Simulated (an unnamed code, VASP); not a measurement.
# Cross-check of Sn4Pd between VASP and the unnamed code

Wanted: the spread between two codes on one cell, functional and k mesh. The cell comes out of the VASP series on this material, whose earlier steps may have relaxed, scaled or displaced it; both programs get it as it stands.

Method: plane waves, with VASP 6.6.1 beside it; single point at PBE with D3(BJ) and band structure at PBE with D3(BJ), spin-orbit coupling, in the unnamed code.

## 1. The starting structure

Symmetry: Ccce, No. 68, orthorhombic system. Conventional cell: a = 6.476 Å, b = 11.572 Å, c = 6.335 Å, α = 90.00°, β = 90.00°, γ = 90.00°. Sn has 2 Pd at 2.79 to 2.81 Å and 2 Sn at 3.01 to 3.08 Å nearest. Nearest to Pd lie 8 Sn at 2.79 to 2.81 Å. Farther neighbours are not listed.

Coordinates:

```xyz
10
Lattice="3.2378 -5.7858 0.0000 3.2378 5.7858 0.0000 0.0000 0.0000 6.3351" Properties=species:S:1:pos:R:3 pbc="T T T"
Sn    1.1001    1.4824    5.2597
Sn    5.3755    1.4824    1.0755
Sn    4.3379    1.4824    4.2430
Sn    2.1377    1.4824    2.0921
Sn    2.1377   -1.4824    4.2430
Sn    4.3379   -1.4824    2.0921
Sn    5.3755   -1.4824    5.2597
Sn    1.1001   -1.4824    1.0755
Pd    3.2378    0.0000    0.0000
Pd    0.0000    0.0000    3.1676
```

## 2. VASP: single point, PBE with D3(BJ)

With cell and atoms fixed, the geometry can't cause a difference; cores, projectors, grids and the points listed under the comparison can.

Lines of VASP's logs that name or quote its potential files are left out.

Input file INCAR:

```
SYSTEM = Sn4Pd
PREC = Accurate
ENCUT = 400
EDIFF = 1E-06
NELM = 100
ISMEAR = -5
SIGMA = 0.2
LREAL = .FALSE.
ALGO = Normal
GGA = PE
IVDW = 12
NBANDS = 95
LASPH = .TRUE.
LORBIT = 11
LWAVE = .FALSE.
LCHARG = .FALSE.
KPAR = 8
NEDOS = 2001
```

Input file POSCAR:

```
Sn4Pd
1.0
    3.2378176200     -5.7858498800      0.0000000000
    3.2378176200      5.7858498800      0.0000000000
    0.0000000000      0.0000000000      6.3351411800
Sn Pd
8 2
Direct
    0.0417792750      0.2979906100      0.8302381140
    0.7020093900      0.9582207250      0.1697618860
    0.5417792750      0.7979906100      0.6697618860
    0.2020093900      0.4582207250      0.3302381140
    0.4582207250      0.2020093900      0.6697618860
    0.7979906100      0.5417792750      0.3302381140
    0.9582207250      0.7020093900      0.8302381140
    0.2979906100      0.0417792750      0.1697618860
    0.5000000000      0.5000000000      0.0000000000
    0.0000000000      0.0000000000      0.5000000000
```

Input file KPOINTS:

```
Automatic mesh
0
Gamma
5 5 5
0 0 0
```

The projector-augmented-wave data sets are Sn_d and Pd (PBE family, release 64).

Launch:

```bash
$ mpirun -np 8 vasp_std
```

Numbers of over 12 decimals in the logs are rounded to 6 here.

The log of the run:

```text
[banner, memory and clock lines left out]
running    8 mpi-ranks, on    1 nodes
 distrk:  each k-point on    1 cores,    8 groups
 distr:  one band on    1 cores,    1 groups

 POSCAR found type information on POSCAR SnPd
 POSCAR found :  2 types and      10 ions
|                                                                             |
|           W    W    AA    RRRRR   N    N  II  N    N   GGGG   !!!           |
|           W    W   A  A   R    R  NN   N  II  NN   N  G    G  !!!           |
|           W    W  A    A  R    R  N N  N  II  N N  N  G       !!!           |
|           W WW W  AAAAAA  RRRRR   N  N N  II  N  N N  G  GGG   !            |
|           WW  WW  A    A  R   R   N   NN  II  N   NN  G    G                |
|           W    W  A    A  R    R  N    N  II  N    N   GGGG   !!!           |
|                                                                             |
|     For optimal performance we recommend to set                             |
|       NCORE = 2 up to number-of-cores-per-socket                            |
|     NCORE specifies how many cores store one orbital (NPAR=cpu/NCORE).      |
|     This setting can greatly improve the performance of VASP for DFT.       |
|     The default, NCORE=1 might be grossly inefficient on modern             |
|     multi-core architectures or massively parallel machines. Do your        |
|     Unfortunately you need to use the default for GW and RPA                |
|     calculations (for HF NCORE is supported but not extensively tested      |
|     yet).                                                                   |
|                                                                             |

 LDA part: xc-table for (Slater+PW92), standard interpolation
 POSCAR, INCAR and KPOINTS ok, starting setup
 FFT: planning ... GRIDC
 FFT: planning ... GRID_SOFT
 FFT: planning ... GRID
 WAVECAR not read
 entering main loop
       N       E                     dE             d eps       ncg     rms          rms(c)
DAV:   1     0.153309111419E+04    0.15331E+04   -0.48700E+04  5638   0.192E+03
DAV:   2     0.246849625853E+03   -0.12862E+04   -0.12201E+04  5130   0.589E+02
DAV:   3    -0.244480769644E+02   -0.27130E+03   -0.26043E+03  5409   0.203E+02
DAV:   4    -0.434000820114E+02   -0.18952E+02   -0.18700E+02  5980   0.598E+01
DAV:   5    -0.439356038535E+02   -0.53552E+00   -0.53507E+00  5933   0.106E+01    0.907E+00
DAV:   6    -0.435535797025E+02    0.38202E+00   -0.14986E+00  6508   0.567E+00    0.454E+00
DAV:   7    -0.434195660068E+02    0.13401E+00   -0.34909E-01  5813   0.380E+00    0.300E+00
DAV:   8    -0.433561200715E+02    0.63446E-01   -0.18935E-01  5678   0.193E+00    0.401E-01
DAV:   9    -0.433556584061E+02    0.46167E-03   -0.20383E-02  6757   0.769E-01    0.221E-01
DAV:  10    -0.433553565819E+02    0.30182E-03   -0.22501E-03  6613   0.208E-01    0.555E-02
DAV:  11    -0.433553944177E+02   -0.37836E-04   -0.18356E-04  5868   0.626E-02    0.320E-02
DAV:  12    -0.433553813664E+02    0.13051E-04   -0.38806E-05  5502   0.270E-02    0.759E-03
DAV:  13    -0.433553796148E+02    0.17517E-05   -0.55454E-06  4924   0.136E-02    0.361E-03
DAV:  14    -0.433553768881E+02    0.27267E-05   -0.58196E-07  3129   0.314E-03    0.128E-03
DAV:  15    -0.433553779864E+02   -0.10983E-05   -0.13383E-07  3076   0.195E-03    0.430E-04
DAV:  16    -0.433553783005E+02   -0.31410E-06   -0.55365E-08  3069   0.127E-03
   1 F= -.47725067E+02 E0= -.47725067E+02  d E =0.000000E+00
|                                                                             |
|           W    W    AA    RRRRR   N    N  II  N    N   GGGG   !!!           |
|           W    W   A  A   R    R  NN   N  II  NN   N  G    G  !!!           |
|           W    W  A    A  R    R  N N  N  II  N N  N  G       !!!           |
|           W WW W  AAAAAA  RRRRR   N  N N  II  N  N N  G  GGG   !            |
|           WW  WW  A    A  R   R   N   NN  II  N   NN  G    G                |
|           W    W  A    A  R    R  N    N  II  N    N   GGGG   !!!           |
|                                                                             |
|     Tetrahedron method does not include variations of the Fermi             |
|     occupations, so forces and stress will be inaccurate. We suggest        |
|     using a different smearing scheme ISMEAR = 1 or 2 for metals in         |
|     relaxations.                                                            |
|                                                                             |
```

OUTCAR, selected parts (step 2):

```text
ion  position               nearest neighbor table
   1  0.042  0.298  0.830-  10 2.79   9 2.81   7 3.01   2 3.08   5 3.30   4 3.33   4 3.33   3 3.39
                             3 3.39   8 3.66   7 3.69   5 3.72
   2  0.702  0.958  0.170-  10 2.79   9 2.81   8 3.01   1 3.08   6 3.30   3 3.33   3 3.33   4 3.39
                             4 3.39   7 3.66   8 3.69   6 3.72
   3  0.542  0.798  0.670-   9 2.79  10 2.81   5 3.01   4 3.08   7 3.30   2 3.33   2 3.33   1 3.39
                             1 3.39   6 3.66   5 3.69   7 3.72
   4  0.202  0.458  0.330-   9 2.79  10 2.81   6 3.01   3 3.08   8 3.30   1 3.33   1 3.33   2 3.39
                             2 3.39   5 3.66   6 3.69   8 3.72
   5  0.458  0.202  0.670-   9 2.79  10 2.81   3 3.01   6 3.08   1 3.30   8 3.33   8 3.33   7 3.39
                             7 3.39   4 3.66   3 3.69   1 3.72
   6  0.798  0.542  0.330-   9 2.79  10 2.81   4 3.01   5 3.08   2 3.30   7 3.33   7 3.33   8 3.39
                             8 3.39   3 3.66   4 3.69   2 3.72
   7  0.958  0.702  0.830-  10 2.79   9 2.81   1 3.01   8 3.08   3 3.30   6 3.33   6 3.33   5 3.39
                             5 3.39   2 3.66   1 3.69   3 3.72
   8  0.298  0.042  0.170-  10 2.79   9 2.81   2 3.01   7 3.08   4 3.30   5 3.33   5 3.33   6 3.39
                             6 3.39   1 3.66   2 3.69   4 3.72
   9  0.500  0.500  0.000-   3 2.79   4 2.79   5 2.79   6 2.79   1 2.81   2 2.81   7 2.81   8 2.81

  LATTYP: Found a base centered orthorhombic cell.
 ALAT       =     6.4756352400
 B/A-ratio  =     1.7869597856
 C/A-ratio  =     0.9783042042

 Subroutine GETGRP returns: Found  8 space group operations
 (whereof  4 operations were pure point group operations)

The static configuration has the point symmetry D_2 .
 The point group associated with its full space group is D_2h.

 Found     27 irreducible k-points:

   k-points           NKPTS =     27   k-points in BZ     NKDIM =     27   number of bands    NBANDS=     95

   dimension x,y,z NGX =    48 NGY =   48 NGZ =   42
   dimension x,y,z NGXF=    96 NGYF=   96 NGZF=   84

   ENCUT  =  400.0 eV  29.40 Ry    5.42 a.u.  10.81 10.81 10.33*2*pi/ulx,y,z

   NELECT =     132.0000    total number of electrons

 k-points in reciprocal lattice and weights: Automatic mesh
   0.00000000  0.00000000  0.00000000       0.008
   0.20000000  0.00000000  0.00000000       0.032
   0.40000000 -0.00000000  0.00000000       0.032
   0.20000000  0.20000000  0.00000000       0.016
   0.40000000  0.20000000  0.00000000       0.032
  -0.40000000  0.20000000  0.00000000       0.032
  -0.20000000  0.20000000  0.00000000       0.016
   0.40000000  0.40000000  0.00000000       0.016
  -0.40000000  0.40000000  0.00000000       0.016
[...]
0.40000000  0.40000000  0.40000000       0.032
  -0.40000000  0.40000000  0.40000000       0.032

 average (electrostatic) potential at core
       1 -98.2730       2 -98.2730       3 -98.2730       4 -98.2730       5 -98.2730
       6 -98.2730       7 -98.2730       8 -98.2730       9 -72.4792      10 -72.4792

 E-fermi :   8.7695

 k-point     1 :       0.0000    0.0000    0.0000
  band No.  band energies     occupation
    ...
     63       6.7635      2.00000
     64       6.9703      2.00000
     65       7.9441      2.00000
     66       8.3657      2.00315
     67       8.5838      1.94561
     68       8.6778      0.11771
     69       8.7565      0.00036
     70       9.0969      0.00000
     71       9.7916      0.00000
     72      12.0403      0.00000
    ...

 k-point     2 :       0.2000    0.0000    0.0000
  band No.  band energies     occupation
    ...
     63       6.7732      2.00000
     64       7.2839      2.00000
     65       7.4981      2.00000
     66       8.3970      2.00101
     67       8.7467      1.04202
     68       9.2621     -0.00943
     69       9.5169     -0.00000
     70       9.9580      0.00000
     71      10.6169      0.00000
     72      10.7785      0.00000
    ...

 k-point     3 :       0.4000   -0.0000    0.0000
  band No.  band energies     occupation
    ...
     62       6.6720      2.00000
     63       6.8768      2.00000
     64       7.2013      2.00000
     65       7.8933      2.00000
     66       8.4922      1.99579
     67       8.9830     -0.02954
     68       9.5441      0.00000
     69      10.3416      0.00000
     70      10.6312      0.00000
     71      11.0421      0.00000
    ...

 Edisp (eV)   -4.36969

  Total      -0.44812    -0.08808     0.15460     0.00000     0.00000     0.00000
  in kB      -3.02479    -0.59456     1.04355     0.00000     0.00000     0.00000
  external pressure =       -0.86 kB  Pullay stress =        0.00 kB

  energy-cutoff  :      400.00
  volume of cell :      237.36
      direct lattice vectors                 reciprocal lattice vectors
     3.237817620 -5.785849880  0.000000000     0.154425004 -0.086417728  0.000000000
     3.237817620  5.785849880  0.000000000     0.154425004  0.086417728  0.000000000
     0.000000000  0.000000000  6.335141180     0.000000000  0.000000000  0.157849679

 POSITION                                       TOTAL-FORCE (eV/Angst)
 -----------------------------------------------------------------------------------
      1.10011      1.48240      5.25968        -0.003305     -0.038183      0.013465
      5.37552      1.48240      1.07547         0.003305     -0.038183     -0.013465
      4.33793      1.48240      4.24304        -0.003305     -0.038183     -0.013465
      2.13770      1.48240      2.09211         0.003305     -0.038183      0.013465
      2.13770     -1.48240      4.24304         0.003305      0.038183     -0.013465
      4.33793     -1.48240      2.09211        -0.003305      0.038183      0.013465
      5.37552     -1.48240      5.25968         0.003305      0.038183      0.013465
      1.10011     -1.48240      1.07547        -0.003305      0.038183     -0.013465
      3.23782      0.00000      0.00000         0.000000     -0.000000      0.000000
      0.00000      0.00000      3.16757         0.000000     -0.000000      0.000000
 -----------------------------------------------------------------------------------
    total drift:                                0.000000      0.000000      0.000000

  FREE ENERGIE OF THE ION-ELECTRON SYSTEM (eV)
  ---------------------------------------------------
  free  energy   TOTEN  =       -47.7250667999 eV

  energy  without entropy=      -47.7250667999  energy(sigma->0) =      -47.72506680

 total charge
# of ion       s       p       d       tot
------------------------------------------
    1        1.233   1.003   9.992  12.227
    2        1.233   1.003   9.992  12.227
    3        1.233   1.003   9.992  12.227
    4        1.233   1.003   9.992  12.227
    5        1.233   1.003   9.992  12.227
    6        1.233   1.003   9.992  12.227
    7        1.233   1.003   9.992  12.227
    8        1.233   1.003   9.992  12.227
    9        0.486   0.531   8.556   9.573
   10        0.486   0.531   8.556   9.573
--------------------------------------------------
tot         10.833   9.084  97.046 116.963

[... 3 further parts left out ...]
```

Dispersion corrections of this kind ignore metallic screening and tend to overbind metals. With tetrahedra the forces and stress of a metal are not exact derivatives of the energy.

(Part 1 of 3 ends here.)

[Lines on the potential files, build, host, timing and source positions are cut from VASP's logs without a mark.]

[Logs are printed without paths, hosts, clocks, repeated set-up lines and the standing remarks that a program may print on its own settings, such as how far it seeks lower states.]

[Hosts, paths, dates, database ids (printed as entryN), source tags and the programs' standing remarks are cut or masked in the printed files.]
